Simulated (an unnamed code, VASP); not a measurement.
# H6C6S5 (P2_1/c): VASP beside the unnamed code, part 2 of 2

Wanted: the spread between two codes on one cell, functional and k mesh. Of the first pair: The structure shown is the start of the unnamed-code relaxation below; VASP solves that cell, so the two are compared at the walk's first step.

VASP 6.6.1 and the unnamed code.

So far. Step 3 (VASP: single point, PBE with D4, start cell, pair 1): The run ends at a pressure of 1.45 GPa, with forces up to 7.4 eV/Å.

**4. Comparison**

Known differences besides the potentials themselves: fixed occupations in the unnamed code, narrow Gaussian smearing in VASP; the cutoff is 420 eV in the unnamed code and 520 eV in VASP (PREC = Accurate, projectors in real space). Total energies have different zeros and are not compared.

Forces on 10 of the 204 atoms, those with the largest forces and the largest differences (eV/Å; atoms numbered as in POSCAR):

```
atom        unnamed x, y, z           VASP x, y, z
 H12  -4.478, -0.337, 1.042  -4.481, -0.338, 1.044
 C78  -0.374, -2.572, 3.766  -0.362, -2.464, 3.653
 C80   1.519, -6.321, 3.340   1.549, -6.433, 3.397
 C84   0.182, 4.137, -4.576   0.112, 4.293, -4.604
 C87    2.760, 2.243, 3.158    2.779, 2.177, 3.180
C112   1.282, 3.861, -4.839   1.238, 3.787, -4.874
C116  2.528, -2.006, -3.089  2.514, -1.998, -3.083
S165   1.600, 0.824, -2.048   1.471, 0.758, -1.875
S168  0.753, -0.615, -0.945  0.648, -0.567, -0.809
S196  -1.040, 3.182, -1.116  -1.008, 3.023, -1.022
```

The forces differ by 54 meV/Å r.m.s., which is 4.5 % of the r.m.s. force of 1.195 eV/Å (both taken over all components).

**5. The unnamed code: relaxation, PBE with D4**

This run makes the geometry at which the two programs are then compared. The cell compared in this pair holds 2669.51 Å³, against 2776.19 Å³ for the pair before.

The structure compared here is the end of the unnamed-code relaxation.

This is the run of step 2 again, met here at its other cell.

**6. VASP: single point, PBE with D4, relaxed cell, pair 2**

The same cell, functional and mesh now go to VASP, with its own data sets.

Contents of INCAR:

```
SYSTEM = H6C6S5
PREC = Accurate
ENCUT = 600
EDIFF = 1E-06
NELM = 120
ISMEAR = 0
SIGMA = 0.01
LREAL = Auto
ALGO = Normal
GGA = PE
IVDW = 13
NBANDS = 512
LORBIT = 11
LWAVE = .FALSE.
LCHARG = .FALSE.
ISIF = 2
LASPH = .TRUE.
GGA_COMPAT = .FALSE.
EFERMI = MIDGAP
NCORE = 4
```

Contents of POSCAR:

```
H6C6S5
1.0
   13.5269150000     -0.0020460000     -0.1000990000
   -0.0016070000     10.8315810000     -0.0004010000
   -0.1746570000     -0.0006540000     18.2209900000
H C S
72 72 60
Direct
    0.2018600000      0.7137700000      0.7348400000
    0.1311900000      0.2140800000      0.7646900000
    0.1329000000      0.2853400000      0.2642300000
    0.2003400000      0.7843900000      0.2364100000
    0.1174100000      0.7590500000      0.8029500000
    0.2158300000      0.2599400000      0.6968300000
    0.2186000000      0.2404200000      0.1969000000
    0.1143100000      0.7395700000      0.3035400000
    0.9981200000      0.5952300000      0.7623500000
    0.3348100000      0.0955500000      0.7367400000
    0.3361500000      0.4058400000      0.2376500000
    0.9975000000      0.9058800000      0.2630700000
    0.1121600000      0.5386100000      0.7959900000
    0.2205900000      0.0393500000      0.7031400000
    0.2220500000      0.4610000000      0.2033100000
    0.1119100000      0.9602700000      0.2973500000
    0.0647000000      0.4157200000      0.6904500000
    0.2684100000      0.9156000000      0.8081800000
    0.2677500000      0.5851500000      0.3087400000
    0.0664900000      0.0848900000      0.1920700000
    0.1688300000      0.5050600000      0.6659100000
    0.1642200000      0.0044400000      0.8330200000
    0.1640500000      0.4948800000      0.3330600000
    0.1698800000      0.9942000000      0.1676800000
    0.5350000000      0.7147900000      0.7351400000
    0.4646700000      0.2148300000      0.7651000000
    0.4656700000      0.2846200000      0.2640500000
    0.5340200000      0.7843900000      0.2359000000
    0.4502000000      0.7605200000      0.8029100000
    0.5493200000      0.2602600000      0.6971500000
[... 168 atom lines left out ...]
    0.9351700000      0.1692200000      0.3130600000
    0.7318100000      0.6690600000      0.1871100000
    0.6871600000      0.5572300000      0.6006300000
    0.9793000000      0.0571100000      0.8992900000
    0.9786800000      0.4428500000      0.3998500000
    0.6879400000      0.9423600000      0.1001100000
```

Contents of KPOINTS:

```
Automatic mesh
0
Gamma
1 1 1
0 0 0
```

The projector-augmented-wave data sets are H, C and S (PBE family, release 64).

Started as:

```bash
$ mpirun -np 16 vasp_gam
```

Numbers of over 12 decimals in the logs are rounded to 6 here.

Log:

```text
[... set-up lines as in an earlier step ...]
 entering main loop
       N       E                     dE             d eps       ncg     rms          rms(c)
DAV:   1     0.644460801201E+04    0.64446E+04   -0.38541E+05  1024   0.146E+03
DAV:   2    -0.282469004401E+03   -0.67271E+04   -0.63304E+04  1576   0.293E+02
DAV:   3    -0.119388594558E+04   -0.91142E+03   -0.89721E+03  1232   0.111E+02
DAV:   4    -0.122725255978E+04   -0.33367E+02   -0.33141E+02  1288   0.225E+01
[...]
DAV:  17    -0.114149086494E+04   -0.49067E-05   -0.16041E-04  1216   0.157E-02    0.192E-02
DAV:  18    -0.114149086577E+04   -0.82933E-06   -0.10052E-05  1160   0.410E-03    0.238E-02
DAV:  19    -0.114149086567E+04    0.98793E-07   -0.20069E-07   632   0.671E-04
   1 F= -.11675277E+04 E0= -.11675277E+04  d E =0.000000E+00
```

From OUTCAR (step 6):

```text
  FREE ENERGIE OF THE ION-ELECTRON SYSTEM (eV)
  ---------------------------------------------------
  free  energy   TOTEN  =     -1167.5277266066 eV

  energy  without entropy=    -1167.5277266066  energy(sigma->0) =    -1167.52772661
```

The run ends at a pressure of -0.42 GPa, with forces up to 0.15 eV/Å.

**7. Side by side**

What differs besides the data sets and the points named for the pairs above, as far as they apply: the cutoff is 420 eV in the unnamed code and 600 eV in VASP (PREC = Accurate, projectors in real space). Total energies have different zeros and are not compared.

The two programs side by side:

| quantity | unnamed code | VASP | difference |
| --- | --- | --- | --- |
| pressure (GPa) | -0.01 | -0.42 | +0.41 |
| gap on the k mesh (eV) | 2.203 | 2.212 | -0.008 |

Forces on 7 of the 204 atoms, those with the largest forces and the largest differences (eV/Å; atoms numbered as in POSCAR):

| atom | unnamed code x, y, z | VASP x, y, z |
| --- | --- | --- |
| S145 | 0.000, 0.000, -0.006 | -0.090, -0.048, 0.115 |
| S146 | -0.001, 0.003, 0.006 | 0.088, -0.045, -0.116 |
| S147 | 0.000, -0.002, 0.006 | 0.091, 0.046, -0.115 |
| S165 | 0.002, 0.002, -0.006 | -0.087, -0.047, 0.115 |
| S166 | 0.000, 0.002, 0.006 | 0.089, -0.047, -0.115 |
| S186 | 0.000, 0.001, 0.006 | 0.089, -0.047, -0.114 |
| S187 | -0.002, -0.001, 0.007 | 0.089, 0.047, -0.113 |

The forces differ by 51 meV/Å r.m.s., where the r.m.s. force is 0.004 eV/Å in the unnamed code and 0.051 eV/Å in VASP: the atoms lie near their places of rest in the unnamed code, so a percentage would say little (all taken over all components). A gap on the mesh is an upper bound, since the band edges may lie between its points.

**8. Summary of results**

```
r.m.s. force difference (single point, PBE with D4, start cell, pair 1)   : 4.5 % of the r.m.s. force
r.m.s. force difference (single point, PBE with D4, relaxed cell, pair 2) : 51 meV/Å
```

What this shows: The r.m.s. force difference is 51 meV/Å (single point, PBE with D4, relaxed cell, pair 2), beyond the 12 meV/Å picked in this series as the mark of a large difference. What causes the difference of the single point, PBE with D4, start cell, pair 1 pair stays open here. What causes the difference of the single point, PBE with D4, relaxed cell, pair 2 pair stays open here. How closely two codes agree says nothing of how well the functional describes the real material.

[Lines on the potential files, build, host, timing and source positions are cut from VASP's logs without a mark.]

[Logs are printed without paths, hosts, clocks, repeated set-up lines and the standing remarks that a program may print on its own settings, such as how far it seeks lower states.]

[Hosts, paths, dates, database ids (printed as entryN), source tags and the programs' standing remarks are cut or masked in the printed files.]

[VASP runs that did not converge can be left out without a line of their own.]
